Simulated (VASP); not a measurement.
# A VASP study of CoCuAs2 (PBE + U): structure first, properties next, part 8 of 11

What structure does CoCuAs2 take at this level, and what are its properties? The cell is invented: it takes the structure of a Materials Project entry for CoNiAs2 (space group 164 there), with some of its atoms replaced by other elements, volume scaled by an estimate. It may not be a known or stable phase.

VASP 6.6.1, plane waves and PAW; the level of theory is named at each step.

Still holding for the runs below: The cell holds one magnetic atom, so no antiferromagnetic order fits into it. The k-mesh is coarse for a metal. A U on the itinerant d states of such a compound is hard to justify; it moves the bands at the Fermi level and favours large moments.

So far, moment of the cell, from the last line of the log (μB): step 2 (rough relaxation of the start cell) -1.30; step 3 (full relaxation (PBE + U)) -1.00; step 4 (second relaxation) -0.998; step 5 (single point with fields (PBE + U)) -0.952; step 7 (density of states (PBE + U)) -1.11.

### 9. Volume scan with PBE + U, volume scale 0.94

Level of this step: PBE, DFT+U (Co d 4.5 eV, Cu d 5 eV), spin-polarised from a ferromagnetic start; plane waves and PAW (As, Cu, Co); invented cell (VASP).

An equation of state needs energies on both sides of the minimum, all on one mesh and cutoff.

INCAR reads:

```
SYSTEM = CoCuAs2
PREC = Accurate
ENCUT = 400
EDIFF = 1E-06
NELM = 100
ISMEAR = 0
SIGMA = 0.05
LREAL = .FALSE.
ALGO = Normal
GGA = PE
NBANDS = 23
ISPIN = 2
MAGMOM = 0.086 0.086 0.004 -1.281
LDAU = .TRUE.
LDAUTYPE = 2
LDAUL = -1 2 2
LDAUU = 0 5 4.5
LDAUJ = 0 0 0
LDAUPRINT = 1
LASPH = .TRUE.
LMAXMIX = 4
LORBIT = 11
LWAVE = .FALSE.
LCHARG = .FALSE.
KPAR = 2
ISIF = 2
```

POSCAR reads:

```
CoCuAs2
1.0
    3.7013310533      0.0000000000      0.0000000000
   -1.8506655266      3.2054468394      0.0000000000
    0.0000000000      0.0000000000      4.9007413068
As Cu Co
2 1 1
Direct
    0.6666666700      0.3333333300      0.2864389183
    0.3333333300      0.6666666700      0.7135610817
    0.0000000000      0.0000000000      0.0000000000
    0.0000000000      0.0000000000      0.5000000000
```

KPOINTS reads:

```
Automatic mesh
0
Gamma
6 6 4
0 0 0
```

The projector-augmented-wave data sets are As, Cu and Co (PBE family, release 64).

Started as:

```sh
$ mpirun -np 2 vasp_std
```

The program printed:

```text
[... set-up lines as in an earlier step ...]
 entering main loop
       N       E                     dE             d eps       ncg     rms          rms(c)
DAV:   1     0.178905001047E+03    0.17891E+03   -0.11165E+04  2224   0.127E+03
DAV:   2    -0.426128683782E+01   -0.18317E+03   -0.17265E+03  2299   0.278E+02
DAV:   3    -0.154786867271E+02   -0.11217E+02   -0.10884E+02  2771   0.864E+01
DAV:   4    -0.157459796232E+02   -0.26729E+00   -0.26690E+00  2517   0.129E+01
DAV:   5    -0.157548776315E+02   -0.88980E-02   -0.88970E-02  3237   0.249E+00    0.116E+01
DAV:   6    -0.160926070403E+02   -0.33773E+00   -0.10860E+01  2617   0.873E+01    0.911E+00
DAV:   7    -0.153170131813E+02    0.77559E+00   -0.70789E+00  2665   0.491E+01    0.672E+00
DAV:   8    -0.150566489509E+02    0.26036E+00   -0.17691E+00  2741   0.369E+01    0.254E+00
DAV:   9    -0.150742654970E+02   -0.17617E-01   -0.30704E-01  3710   0.120E+01    0.111E+00
DAV:  10    -0.150827665929E+02   -0.85011E-02   -0.36579E-02  3336   0.328E+00    0.578E-01
DAV:  11    -0.150928226088E+02   -0.10056E-01   -0.21280E-02  3944   0.209E+00    0.423E-01
DAV:  12    -0.150984664939E+02   -0.56439E-02   -0.16029E-02  4024   0.201E+00    0.254E-01
DAV:  13    -0.151004683977E+02   -0.20019E-02   -0.59855E-03  4044   0.936E-01    0.171E-01
DAV:  14    -0.151017825430E+02   -0.13141E-02   -0.49864E-03  3725   0.807E-01    0.123E-01
DAV:  15    -0.151027550065E+02   -0.97246E-03   -0.43996E-03  3994   0.697E-01    0.670E-02
DAV:  16    -0.151033382707E+02   -0.58326E-03   -0.21613E-03  3927   0.381E-01    0.401E-02
DAV:  17    -0.151036537373E+02   -0.31547E-03   -0.10421E-03  3309   0.210E-01    0.368E-02
DAV:  18    -0.151039234773E+02   -0.26974E-03   -0.80527E-04  3579   0.196E-01    0.417E-02
DAV:  19    -0.151036828432E+02    0.24063E-03   -0.67724E-04  3271   0.204E-01    0.418E-02
DAV:  20    -0.151033764798E+02    0.30636E-03   -0.99644E-04  3487   0.226E-01    0.499E-02
DAV:  21    -0.151051021167E+02   -0.17256E-02   -0.51092E-02  3290   0.163E+00    0.968E-02
DAV:  22    -0.151057429998E+02   -0.64088E-03   -0.18904E-02  3541   0.990E-01    0.970E-02
DAV:  23    -0.151059297035E+02   -0.18670E-03   -0.10882E-03  3390   0.226E-01    0.724E-02
DAV:  24    -0.151052749926E+02    0.65471E-03   -0.25917E-02  3257   0.121E+00    0.579E-02
DAV:  25    -0.151059539158E+02   -0.67892E-03   -0.22825E-02  3206   0.116E+00    0.533E-02
DAV:  26    -0.151060782514E+02   -0.12434E-03   -0.71518E-04  3414   0.229E-01    0.402E-02
DAV:  27    -0.151060961658E+02   -0.17914E-04   -0.91284E-05  3548   0.988E-02    0.288E-02
DAV:  28    -0.151060396766E+02    0.56489E-04   -0.86392E-04  3396   0.228E-01    0.333E-02
DAV:  29    -0.151060961972E+02   -0.56521E-04   -0.41208E-04  3252   0.177E-01    0.149E-02
DAV:  30    -0.151061031537E+02   -0.69565E-05   -0.38985E-05  3384   0.591E-02    0.753E-03
DAV:  31    -0.151061066578E+02   -0.35041E-05   -0.61973E-05  2992   0.678E-02    0.521E-03
DAV:  32    -0.151061065066E+02    0.15119E-06   -0.19497E-05  2288   0.402E-02    0.403E-03
DAV:  33    -0.151061077432E+02   -0.12366E-05   -0.42742E-05  2153   0.519E-02    0.360E-03
DAV:  34    -0.151061085085E+02   -0.76538E-06   -0.33712E-06  1334   0.199E-02
   1 F= -.15106109E+02 E0= -.15105393E+02  d E =-.143143E-02  mag=    -0.8505
```

The job ended after 25 s (2 MPI ranks of Intel Xeon 6975P-C (Granite Rapids), shared host; peak memory 0.34 GiB).

From OUTCAR (step 9):

```text
   ENCUT  =  400.0 eV  29.40 Ry    5.42 a.u.   6.04  6.04  7.99*2*pi/ulx,y,z

   NELECT =      30.0000    total number of electrons

atom =   3  type =  2  l = 2

 onsite density matrix

spin component  1

  0.9301  0.0000 -0.0000 -0.0116  0.0000
  0.0000  0.9486 -0.0000  0.0000 -0.0116
 -0.0000 -0.0000  0.9167  0.0000  0.0000
 -0.0116  0.0000  0.0000  0.9486 -0.0000
  0.0000 -0.0116  0.0000 -0.0000  0.9301

spin component  2

  0.9394  0.0000 -0.0000 -0.0091  0.0000
  0.0000  0.9393 -0.0000  0.0000 -0.0091
 -0.0000 -0.0000  0.9434  0.0000  0.0000
 -0.0091  0.0000  0.0000  0.9393 -0.0000
  0.0000 -0.0091  0.0000 -0.0000  0.9394

 occupancies and eigenvectors

  o =  0.9167  v = -0.0000  0.0000 -1.0000 -0.0000  0.0000  0.0000  0.0000  0.0000  0.0000  0.0000      0.0000  0.0000  0.0000  0.0000  0.0000  0.0000  0.0000  0.0000  0.0000  0.0000
  o =  0.9245  v = -0.9008  0.0001  0.0000 -0.4343  0.0002  0.0000  0.0000  0.0000  0.0000  0.0000      0.0000  0.0000  0.0000  0.0000  0.0000  0.0000  0.0000  0.0000  0.0000  0.0000
  o =  0.9245  v =  0.0002  0.4343  0.0000  0.0001  0.9008  0.0000  0.0000  0.0000  0.0000  0.0000      0.0000  0.0000  0.0000  0.0000  0.0000  0.0000  0.0000  0.0000  0.0000  0.0000
  o =  0.9303  v =  0.0000  0.0000  0.0000  0.0000  0.0000  0.7064 -0.0001  0.0000  0.7078 -0.0001      0.0000  0.0000  0.0000  0.0000  0.0000  0.0000  0.0000  0.0000  0.0000  0.0000
  o =  0.9303  v =  0.0000  0.0000  0.0000  0.0000  0.0000 -0.0001 -0.7078  0.0000 -0.0001 -0.7064      0.0000  0.0000  0.0000  0.0000  0.0000  0.0000  0.0000  0.0000  0.0000  0.0000
  o =  0.9434  v =  0.0000  0.0000  0.0000  0.0000  0.0000  0.0000  0.0000  1.0000 -0.0000 -0.0000      0.0000  0.0000  0.0000  0.0000  0.0000  0.0000  0.0000  0.0000  0.0000  0.0000
  o =  0.9484  v =  0.0000  0.0000  0.0000  0.0000  0.0000  0.7078  0.0001 -0.0000 -0.7064 -0.0001      0.0000  0.0000  0.0000  0.0000  0.0000  0.0000  0.0000  0.0000  0.0000  0.0000
  o =  0.9484  v =  0.0000  0.0000  0.0000  0.0000  0.0000  0.0001 -0.7064  0.0000 -0.0001  0.7078      0.0000  0.0000  0.0000  0.0000  0.0000  0.0000  0.0000  0.0000  0.0000  0.0000
  o =  0.9541  v = -0.4343 -0.0002  0.0000  0.9008  0.0001  0.0000  0.0000  0.0000  0.0000  0.0000      0.0000  0.0000  0.0000  0.0000  0.0000  0.0000  0.0000  0.0000  0.0000  0.0000
  o =  0.9541  v =  0.0001 -0.9008  0.0000 -0.0002  0.4343  0.0000  0.0000  0.0000  0.0000  0.0000      0.0000  0.0000  0.0000  0.0000  0.0000  0.0000  0.0000  0.0000  0.0000  0.0000

atom =   4  type =  3  l = 2

 onsite density matrix

spin component  1

  0.7383 -0.0000 -0.0000  0.2154 -0.0000
 -0.0000  0.5746  0.0000  0.0000  0.2154
 -0.0000  0.0000  0.7082 -0.0000  0.0000
  0.2154  0.0000 -0.0000  0.5746  0.0000
 -0.0000  0.2154  0.0000  0.0000  0.7383

spin component  2

  0.8496 -0.0000 -0.0000  0.0545 -0.0000
 -0.0000  0.8687  0.0000  0.0000  0.0545
 -0.0000  0.0000  0.8996 -0.0000  0.0000
  0.0545  0.0000 -0.0000  0.8687  0.0000
 -0.0000  0.0545  0.0000  0.0000  0.8496

 occupancies and eigenvectors

  o =  0.4260  v =  0.5678  0.0002  0.0000 -0.8232 -0.0001  0.0000  0.0000  0.0000  0.0000  0.0000      0.0000  0.0000  0.0000  0.0000  0.0000  0.0000  0.0000  0.0000  0.0000  0.0000
  o =  0.4260  v = -0.0001  0.8232  0.0000  0.0002 -0.5678  0.0000  0.0000  0.0000  0.0000  0.0000      0.0000  0.0000  0.0000  0.0000  0.0000  0.0000  0.0000  0.0000  0.0000  0.0000
  o =  0.7082  v = -0.0000  0.0000 -1.0000 -0.0000  0.0000  0.0000  0.0000  0.0000  0.0000  0.0000      0.0000  0.0000  0.0000  0.0000  0.0000  0.0000  0.0000  0.0000  0.0000  0.0000
  o =  0.8038  v =  0.0000  0.0000  0.0000  0.0000  0.0000  0.7656  0.0001  0.0000 -0.6433 -0.0002      0.0000  0.0000  0.0000  0.0000  0.0000  0.0000  0.0000  0.0000  0.0000  0.0000
  o =  0.8038  v =  0.0000  0.0000  0.0000  0.0000  0.0000  0.0002 -0.6433 -0.0000 -0.0001  0.7656      0.0000  0.0000  0.0000  0.0000  0.0000  0.0000  0.0000  0.0000  0.0000  0.0000
  o =  0.8869  v = -0.8232  0.0001  0.0000 -0.5678  0.0002  0.0000  0.0000  0.0000  0.0000  0.0000      0.0000  0.0000  0.0000  0.0000  0.0000  0.0000  0.0000  0.0000  0.0000  0.0000
  o =  0.8869  v =  0.0002  0.5678  0.0000  0.0001  0.8232  0.0000  0.0000  0.0000  0.0000  0.0000      0.0000  0.0000  0.0000  0.0000  0.0000  0.0000  0.0000  0.0000  0.0000  0.0000
  o =  0.8996  v =  0.0000  0.0000  0.0000  0.0000  0.0000  0.0000 -0.0000  1.0000  0.0000 -0.0000      0.0000  0.0000  0.0000  0.0000  0.0000  0.0000  0.0000  0.0000  0.0000  0.0000
  o =  0.9145  v =  0.0000  0.0000  0.0000  0.0000  0.0000  0.6433 -0.0002 -0.0000  0.7656 -0.0001      0.0000  0.0000  0.0000  0.0000  0.0000  0.0000  0.0000  0.0000  0.0000  0.0000
  o =  0.9145  v =  0.0000  0.0000  0.0000  0.0000  0.0000  0.0001  0.7656  0.0000  0.0002  0.6433      0.0000  0.0000  0.0000  0.0000  0.0000  0.0000  0.0000  0.0000  0.0000  0.0000

 E-fermi :   7.4144

 spin component 1
 k-point     1 :       0.0000    0.0000    0.0000
  band No.  band energies     occupation
    ...
      8       3.2273      1.00000
      9       4.4759      1.00000
     10       4.4759      1.00000
     11       6.4683      1.00000
     12       6.4683      1.00000
     13       7.7254      0.00000
     14       8.0393      0.00000
     15       8.0393      0.00000
     16       9.7961      0.00000
     17      10.8228      0.00000
    ...

 k-point     2 :       0.1667    0.0000    0.0000
  band No.  band energies     occupation
    ...
     10       4.5302      1.00000
     11       6.2643      1.00000
     12       6.3178      1.00000
     13       6.3468      1.00000
     14       7.3716      0.88659
     15       7.6430      0.00000
     16       9.6880      0.00000
     17      10.4091      0.00000
     18      11.2813      0.00000
     19      12.8592      0.00000
    ...

  Total        1.8668949      1.8668951      2.5192272      0.0000000     -0.0000000      0.0000000
  in kB       51.4425124     51.4425162     69.4176056      0.0000000     -0.0000000      0.0000000
  external PRESSURE =      57.4342114 kB  Pullay stress =       0.0000000 kB

 POSITION                                       TOTAL-FORCE (eV/Angst)
 -----------------------------------------------------------------------------------
      1.85067      1.06848      1.40376        -0.000000      0.000000     -0.125972
     -0.00000      2.13696      3.49698         0.000000     -0.000000      0.125972
      0.00000      0.00000      0.00000         0.000000      0.000000      0.000000
      0.00000      0.00000      2.45037         0.000000      0.000000      0.000000
 -----------------------------------------------------------------------------------
    total drift:                                0.000000     -0.000000      0.000000

  FREE ENERGIE OF THE ION-ELECTRON SYSTEM (eV)
  ---------------------------------------------------
  free  energy   TOTEN  =       -15.1061085085 eV

  energy  without entropy=      -15.1046770820  energy(sigma->0) =      -15.10539280

 magnetization (x)
# of ion       s       p       d       tot
------------------------------------------
    1       -0.009   0.057   0.001   0.048
    2       -0.009   0.057   0.001   0.048
    3       -0.002   0.018  -0.027  -0.011
    4       -0.005  -0.012  -1.003  -1.020
--------------------------------------------------
tot         -0.026   0.119  -1.029  -0.935

[... 2 parts as in an earlier step ...]

[... 19 further parts left out ...]
```

The scan keeps the cell's shape and the fractional positions fixed.

This step gave:

```
SCF cycles                                        : 34
irreducible k-points                              : 24
free energy (TOTEN)                               : -15.11 eV
energy at zero smearing                           : -15.11 eV
Fermi energy                                      : 7.414 eV
pressure                                          : 5.743 GPa
moment of the cell, from the last line of the log : -0.8505 μB
```

Spin moment in the PAW sphere by atom:

```tsv
atom	spin moment in the PAW sphere (μB)
As1	0.05
As2	0.05
Cu3	-0.01
Co4	-1.02
```

Force by atom:

```tsv
atom	x (eV/Å)	y (eV/Å)	z (eV/Å)	size
As1	0.000	0.000	-0.126	0.126
As2	0.000	0.000	0.126	0.126
Cu3	0.000	0.000	0.000	0.000
Co4	0.000	0.000	0.000	0.000
```

The pressure here is 5.74 GPa.

(Part 8 of 11 ends here.)

[Lines on the potential files, build, host, timing and source positions are cut from VASP's logs without a mark.]

[Logs are printed without paths, hosts, clocks, repeated set-up lines and the standing remarks that a program may print on its own settings, such as how far it seeks lower states.]

[Hosts, paths, dates, database ids (printed as entryN), source tags and the programs' standing remarks are cut or masked in the printed files.]

[A measured line is paired with the nearest computed mode of its activity, which favours agreement.]

[In band tables of VASP the shares of atoms and orbitals are scaled to a sum of 1 inside the atoms' spheres.]
